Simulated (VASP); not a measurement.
# TaSb2 in VASP: reference runs

Aim: a first look at TaSb2 with PBE, on the cell as given.

Everything below comes from runs of VASP 6.6.1. Logs are shortened: lines on timing, memory, paths and dates and some standing lists are left out, and cuts for length are marked.

### Step 1. The cell of the first run

The cell holds a slab with vacuum, 12 atoms: a = 3.698 Å, b = 5.460 Å, c = 28.890 Å, α = 90.00°, β = 90.00°, γ = 109.79°.

### Step 2. Single point, PBE (the (0 0 1) slab of TaSb2, cut from the database cell, not relaxed)

INCAR

```
ALGO = Normal
DIPOL = 0.5 0.5 0.500
EDIFF = 1E-7
ENCUT = 520
GGA = PE
IDIPOL = 3
ISIF = 2
ISMEAR = -1
LASPH = True
LCHARG = False
LDIPOL = True
LREAL = False
LWAVE = False
NBANDS = 54
NELM = 60
PREC = Accurate
SIGMA = 0.05
```

KPOINTS

```
k-points
0
Gamma
  8 8 1
```

POSCAR

```
TaSb2
1.0
    3.6977571560      0.0000000000      0.0000000000
   -1.8488785780      5.1376696421      0.0000000000
    0.0000000000      0.0000000000     28.8903851341
Sb Ta
8 4
Direct
    0.0728977145      0.1457954291      0.2596019390
    0.7722298990      0.5444597980      0.3479136794
    0.0541551601      0.1083103201      0.4028916995
    0.7534873345      0.5069746691      0.4912034398
    0.4860902441      0.9721804881      0.5087965602
    0.1854224285      0.3708448570      0.5971083005
    0.4673476896      0.9346953792      0.6520863206
    0.1666798641      0.3333597281      0.7403980610
    0.4862463851      0.9724927702      0.3283073930
    0.3401386739      0.6802773479      0.4224979859
    0.8994389146      0.7988778293      0.5775020141
    0.7533312035      0.5066624070      0.6716926070
```

Potentials or basis: VASP PAW PBE potentials, release 64 (Sb, Ta_pv).

Launch:

```sh
> cat potpaw_PBE.64/Sb/POTCAR potpaw_PBE.64/Ta_pv/POTCAR > POTCAR
> mpirun -np 1 vasp_std > vasp.out
```

OUTCAR:

```text
EDIFF = 1E-7
   ENCUT = 520
   GGA = PE
   ISIF = 2
   ISMEAR = -1
   LASPH = True
   LREAL = False
   NELM = 60
   PREC = Accurate

 ion  position               nearest neighbor table
   1  0.073  0.146  0.260-   9 2.86   9 2.86   2 3.76   2 3.76
   2  0.772  0.544  0.348-  10 2.92  10 2.92   9 2.93   9 2.93   9 2.99   3 3.30   3 3.31   3 3.31
                             1 3.76   1 3.76
   3  0.054  0.108  0.403-   9 2.92   9 2.92  10 2.93  10 2.93  10 2.99   2 3.30   2 3.31   2 3.31
                             5 3.64   5 3.64   4 3.76   4 3.76
   4  0.753  0.507  0.491-   5 2.79  10 2.86  10 2.86  11 2.91   5 3.06   5 3.06   6 3.64   6 3.64
                             3 3.76   3 3.76
   5  0.486  0.972  0.509-   4 2.79  11 2.86  11 2.86  10 2.91   4 3.06   4 3.06   3 3.64   3 3.64
                             6 3.76   6 3.76
   6  0.185  0.371  0.597-  12 2.92  12 2.92  11 2.93  11 2.93  11 2.99   7 3.30   7 3.31   7 3.31
                             4 3.64   4 3.64   5 3.76   5 3.76
   7  0.467  0.935  0.652-  11 2.92  11 2.92  12 2.93  12 2.93  12 2.99   6 3.30   6 3.31   6 3.31
                             8 3.76   8 3.76
   8  0.167  0.333  0.740-  12 2.86  12 2.86   7 3.76   7 3.76
   9  0.486  0.972  0.328-   1 2.86   1 2.86   3 2.92   3 2.92   2 2.93   2 2.93   2 2.99  10 3.11

  10  0.340  0.680  0.422-   4 2.86   4 2.86   5 2.91   2 2.92   2 2.92   3 2.93   3 2.93   3 2.99
                             9 3.11
  11  0.899  0.799  0.578-   5 2.86   5 2.86   4 2.91   7 2.92   7 2.92   6 2.93   6 2.93   6 2.99
                            12 3.11
  12  0.753  0.507  0.672-   8 2.86   8 2.86   6 2.92   6 2.92   7 2.93   7 2.93   7 2.99  11 3.11

  LATTYP: Found a base centered orthorhombic cell.
 ALAT       =     3.6977571560
 B/A-ratio  =     2.7788031638
 C/A-ratio  =     7.8129482049

  Lattice vectors:

 A1 = (   1.8488785780,  -5.1376696421,   0.0000000000)
 A2 = (   1.8488785780,   5.1376696421,   0.0000000000)
 A3 = (   0.0000000000,   0.0000000000,  28.8903851341)

Analysis of symmetry for initial positions (statically):
=====================================================================
 Subroutine PRICEL returns:
 Original cell was already a primitive cell.

 Routine SETGRP: Setting up the symmetry group for a
 base centered orthorhombic supercell.

 Subroutine GETGRP returns: Found  4 space group operations
 (whereof  2 operations were pure point group operations)
 out of a pool of  8 trial point group operations.

The static configuration has the point symmetry C_1h.
 The point group associated with its full space group is C_2h.

Analysis of symmetry for dynamics (positions and initial velocities):
=====================================================================
 Subroutine PRICEL returns:
 Original cell was already a primitive cell.

 Routine SETGRP: Setting up the symmetry group for a
 base centered orthorhombic supercell.

 Subroutine GETGRP returns: Found  4 space group operations
 (whereof  2 operations were pure point group operations)
 out of a pool of  8 trial point group operations.

The dynamic configuration has the point symmetry C_1h.
 The point group associated with its full space group is C_2h.

 Subroutine INISYM returns: Found  4 space group operations
 (whereof  2 operations are pure point group operations),
 and found     1 'primitive' translations

----------------------------------------------------------------------------------------

                                     Primitive cell

  volume of cell :     548.8553

  direct lattice vectors                    reciprocal lattice vectors
     3.697757156  0.000000000  0.000000000     0.270434200  0.097320387  0.000000000
    -1.848878578  5.137669642  0.000000000     0.000000000  0.194640775  0.000000000
     0.000000000  0.000000000 28.890385134     0.000000000  0.000000000  0.034613592

  length of vectors
     3.697757156  5.460219899 28.890385134     0.287412447  0.194640775  0.034613592

  position of ions in fractional coordinates (direct lattice)
     0.072897715  0.145795429  0.259601939
     0.772229899  0.544459798  0.347913679
     0.054155160  0.108310320  0.402891700
     0.753487335  0.506974669  0.491203440
     0.486090244  0.972180488  0.508796560
     0.185422428  0.370844857  0.597108300
     0.467347690  0.934695379  0.652086321
     0.166679864  0.333359728  0.740398061
     0.486246385  0.972492770  0.328307393
     0.340138674  0.680277348  0.422497986
     0.899438915  0.798877829  0.577502014
     0.753331203  0.506662407  0.671692607

  ion indices of the primitive-cell ions
   primitive index   ion index
                 1           1
                 2           2
                 3           3
                 4           4
                 5           5
                 6           6
                 7           7
                 8           8
                 9           9
                10          10
                11          11
                12          12

----------------------------------------------------------------------------------------

 KPOINTS: k-points

Automatic generation of k-mesh.
 Grid dimensions read from file:
 generate k-points for:    8    8    1

 Generating k-lattice:

  Cartesian coordinates                     Fractional coordinates (reciprocal lattice)
     0.033804275  0.012165048  0.000000000     0.125000000  0.000000000  0.000000000
     0.000000000  0.024330097  0.000000000     0.000000000  0.125000000  0.000000000
     0.000000000  0.000000000  0.034613592     0.000000000  0.000000000  1.000000000

  Length of vectors
     0.035926556  0.024330097  0.034613592

  Shift w.r.t. Gamma in fractional coordinates (k-lattice)
     0.000000000  0.000000000  0.000000000

 Subroutine IBZKPT returns following result:
 ===========================================

 Found     21 irreducible k-points:

 Following reciprocal coordinates:
            Coordinates               Weight
  0.000000  0.000000  0.000000      1.000000
  0.125000  0.000000  0.000000      4.000000
  0.250000  0.000000  0.000000      4.000000
  0.375000  0.000000  0.000000      4.000000
  0.500000  0.000000  0.000000      2.000000
  0.000000  0.125000  0.000000      2.000000
[... 13 lines left out ...]
  0.250000  0.375000  0.000000      2.000000
  0.000000  0.500000  0.000000      1.000000
   k-points           NKPTS =     21   k-points in BZ     NKDIM =     21   number of bands    NBANDS=     54
   number of dos      NEDOS =    301   number of ions     NIONS =     12
   total plane-waves  NPLWV = 254016
   dimension x,y,z NGX =    28 NGY =   42 NGZ =  216
   dimension x,y,z NGXF=    56 NGYF=   84 NGZF=  432
   ions per type =               8   4
   NGX,Y,Z   is equivalent  to a cutoff of  12.59, 12.79, 12.43 a.u.
   NGXF,Y,Z  is equivalent  to a cutoff of  25.18, 25.58, 24.86 a.u.
 SYSTEM =  unknown system
   PREC   = accura    normal or accurate (medium, high low for compatibility)
   ISTART =      0    job   : 0-new  1-cont  2-samecut
   ICHARG =      2    charge: 1-file 2-atom 10-const
   ISPIN  =      1    spin polarized calculation?
   LNONCOLLINEAR =      F non collinear calculations
   LSORBIT =      F    spin-orbit coupling
   LASPH  =      T    aspherical Exc in radial PAW
   ENCUT  =  520.0 eV  38.22 Ry    6.18 a.u.   6.88 10.15 53.72*2*pi/ulx,y,z
   NELM   =     60;   NELMIN=  2; NELMDL= -5     # of ELM steps
   EDIFF  = 0.1E-06   stopping-criterion for ELM
   LREAL  =      F    real-space projection
   EDIFFG = 0.1E-05   stopping-criterion for IOM
   NSW    =      0    number of steps for IOM
   IBRION =     -1    ionic relax: 0-MD 1-quasi-New 2-CG
   NFREE  =      0    steps in history (QN), initial steepest desc. (CG)
   ISIF   =      2    stress and relaxation
   ISYM   =      2    0-nonsym 1-usesym 2-fastsym
   POTIM  = 0.5000    time-step for ionic-motion
   TEBEG  =    0.0;   TEEND  =   0.0 temperature during run
   PSTRESS=    0.0 pullay stress
   NELECT =      84.0000    total number of electrons
   NUPDOWN=      -1.0000    fix difference up-down
   EMIN   =  10.00;   EMAX   =-10.00  energy-range for DOS
   EFERMI =   0.00;   METHOD = LEGACY
   ISMEAR =    -1;   SIGMA  =   0.05  broadening in eV -4-tet -1-fermi 0-gaus
   EFERMI_NEDOS =   21; number of points for ismear=-14 and -15
   IALGO  =     38    algorithm
   IMIX   =      4    mixing-type and parameters
     AMIX     =   0.40;   BMIX     =  1.00
     AMIX_MAG =   1.60;   BMIX_MAG =  1.00
  volume/ion in A,a.u.               =      45.74       308.65
  Fermi-wavevector in a.u.,A,eV,Ry     =   0.875686  1.654807 10.433311  0.766827
  Thomas-Fermi vector in A             =   1.995392
   LORBIT       =      0    0 simple, 1 ext, 2 COOP (PROOUT), +10 PAW based schemes
   GGA     = PE    functional components
[... 5 lines left out ...]
 non-spin polarized calculation
  energy-cutoff  :      520.00
  volume of cell :      548.86
 maximum number of plane-waves:     14829
   NGX = 13   NGY = 21   NGZ =107

 dipolmoment           0.000000      0.000000      0.000000 electrons x Angstroem

 number of electron      84.0000001 magnetization

 dipolmoment           0.000000      0.000000     -0.000001 electrons x Angstroem

 Free energy of the ion-electron system (eV)
  ---------------------------------------------------
  ext. energy  EPLUGINS =         0.00000000
  ---------------------------------------------------
  free energy    TOTEN  =       -79.14127995 eV

  energy without entropy =      -79.04950424  energy(sigma->0) =      -79.09539209

 E-fermi :   1.5173     XC(G=0):  -6.2412

 val. band max:        1.5165327110   @ k =   0.5000   0.0000   0.0000
 cond. band min:       1.5248767510   @ k =   0.0000   0.2500   0.0000
 fundamental gap:      0.0083440400
 Fermi energy:         1.5173175928

 k-point     1 :       0.0000    0.0000    0.0000
  band No.  band energies     occupation
      1     -33.1510      2.00000
      2     -33.1510      2.00000
      3     -33.0717      2.00000
      4     -33.0697      2.00000
      5     -33.0505      2.00000
      6     -33.0493      2.00000
[... 46 lines left out ...]
     53       4.5334      0.00000
     54       4.6171      0.00000

 k-point     2 :       0.1250    0.0000    0.0000
  band No.  band energies     occupation
      1     -33.1501      2.00000
      2     -33.1501      2.00000
      3     -33.0700      2.00000
      4     -33.0683      2.00000
      5     -33.0577      2.00000
      6     -33.0574      2.00000
[... 46 lines left out ...]
     53       4.3966      0.00000
     54       4.5701      0.00000

 k-point     3 :       0.2500    0.0000    0.0000
  band No.  band energies     occupation
      1     -33.1479      2.00000
      2     -33.1479      2.00000
      3     -33.0817      2.00000
      4     -33.0813      2.00000
      5     -33.0658      2.00000
      6     -33.0642      2.00000
[... 46 lines left out ...]
     53       4.1281      0.00000
     54       4.3718      0.00000
[... 913 lines left out ...]
 k-point    20 :       0.2500    0.3750    0.0000
  band No.  band energies     occupation
      1     -33.1489      2.00000
      2     -33.1489      2.00000
      3     -33.0820      2.00000
      4     -33.0816      2.00000
      5     -33.0660      2.00000
      6     -33.0645      2.00000
[... 46 lines left out ...]
     53       4.0908      0.00000
     54       4.4718      0.00000

 k-point    21 :       0.0000    0.5000    0.0000
  band No.  band energies     occupation
      1     -33.1528      2.00000
      2     -33.1527      2.00000
      3     -33.0721      2.00000
      4     -33.0702      2.00000
      5     -33.0511      2.00000
      6     -33.0498      2.00000
[... 46 lines left out ...]
     53       4.6721      0.00000
     54       4.8438      0.00000

------------------------ aborting loop because EDIFF is reached ----------------------------------------

 vacuum level on the upper side and lower side of the slab       (xc-potential included)        -0.065        -0.065

  FORCE on cell =-STRESS in cart. coord.  units (eV):
  Direction    XX          YY          ZZ          XY          YZ          ZX
  --------------------------------------------------------------------------------------
  -------------------------------------------------------------------------------------
  Total       -7.1228947     -2.4736079      1.0150489      0.0000000     -0.0143007      0.0000000
  in kB      -20.7926199     -7.2207707      2.9630547      0.0000000     -0.0417455      0.0000000
  external PRESSURE =      -8.3501120 kB  Pullay stress =       0.0000000 kB

 VOLUME and BASIS-vectors are now :
 -----------------------------------------------------------------------------
  energy-cutoff  :      520.00
  volume of cell :      548.86
      direct lattice vectors                 reciprocal lattice vectors
     3.697757156  0.000000000  0.000000000     0.270434200  0.097320387  0.000000000
    -1.848878578  5.137669642  0.000000000     0.000000000  0.194640775  0.000000000
     0.000000000  0.000000000 28.890385134     0.000000000  0.000000000  0.034613592

 POSITION                                       TOTAL-FORCE (eV/Angst)
 -----------------------------------------------------------------------------------
     -0.00000      0.74905      7.50000        -0.000000      0.021825      0.195591
      1.84888      2.79725     10.05136         0.000000     -0.311399     -0.528496
      0.00000      0.55646     11.63970        -0.000000      0.146353      0.146151
      1.84888      2.60467     14.19106        -0.000000      0.015095     -0.011462
      0.00000      4.99474     14.69933         0.000000     -0.015095      0.011462
     -0.00000      1.90528     17.25069         0.000000     -0.146353     -0.146151
     -0.00000      4.80216     18.83902        -0.000000      0.311399      0.528496
      0.00000      1.71269     21.39039         0.000000     -0.021825     -0.195591
      0.00000      4.99635      9.48493         0.000000      0.133258      0.021955
     -0.00000      3.49504     12.20613        -0.000000      0.067522     -0.037410
      1.84888      4.10437     16.68426         0.000000     -0.067522      0.037410
      1.84888      2.60306     19.40546         0.000000     -0.133258     -0.021955
 -----------------------------------------------------------------------------------
    total drift:                                0.000024      0.000047     -0.000038

  FREE ENERGIE OF THE ION-ELECTRON SYSTEM (eV)
  ---------------------------------------------------
  free  energy   TOTEN  =       -79.1412799495 eV

  energy  without entropy=      -79.0495042369  energy(sigma->0) =      -79.09539209

 vacuum level on the upper side and lower side of the slab         6.524         6.524
```

It took 16 min on 1 thread of Intel Xeon Platinum 8488C (Sapphire Rapids), shared host; peak memory 0.85 GiB.

Results:

```yaml
Free_energy: -79.1413 eV
Largest_force: 0.613 eV/Å
Band_gap_on_the_k_mesh: none (metal or under the smearing width)
```

Forces in eV/Å, atoms in the order of the input:
```
Sb   0.000  0.022  0.196
Sb   0.000 -0.311 -0.528
Sb   0.000  0.146  0.146
Sb   0.000  0.015 -0.011
Sb   0.000 -0.015  0.011
Sb   0.000 -0.146 -0.146
Sb   0.000  0.311  0.528
Sb   0.000 -0.022 -0.196
Ta   0.000  0.133  0.022
Ta   0.000  0.068 -0.037
Ta   0.000 -0.068  0.037
Ta   0.000 -0.133 -0.022
```

Levels at points of the mesh, in eV from the Fermi level:
| k point | band 38 | band 39 | band 40 | band 41 | band 42 | band 43 | band 44 | band 45 | band 46 | band 47 |
| --- | --- | --- | --- | --- | --- | --- | --- | --- | --- | --- |
| (0.00, 0.00, 0.00) | -0.77 | -0.53 | -0.53 | -0.11 | -0.01 | 0.26 | 0.78 | 0.96 | 1.75 | 1.95 |
| (0.50, 0.00, 0.00) | -1.23 | -0.87 | -0.85 | -0.65 | -0.25 | 0.00 | 1.02 | 1.04 | 1.39 | 1.57 |
| (0.00, 0.50, 0.00) | -0.22 | -0.14 | 0.01 | 0.12 | 0.26 | 0.41 | 0.50 | 0.59 | 0.93 | 1.20 |

Spin-orbit coupling is left out, which matters for the levels of Sb, Ta.
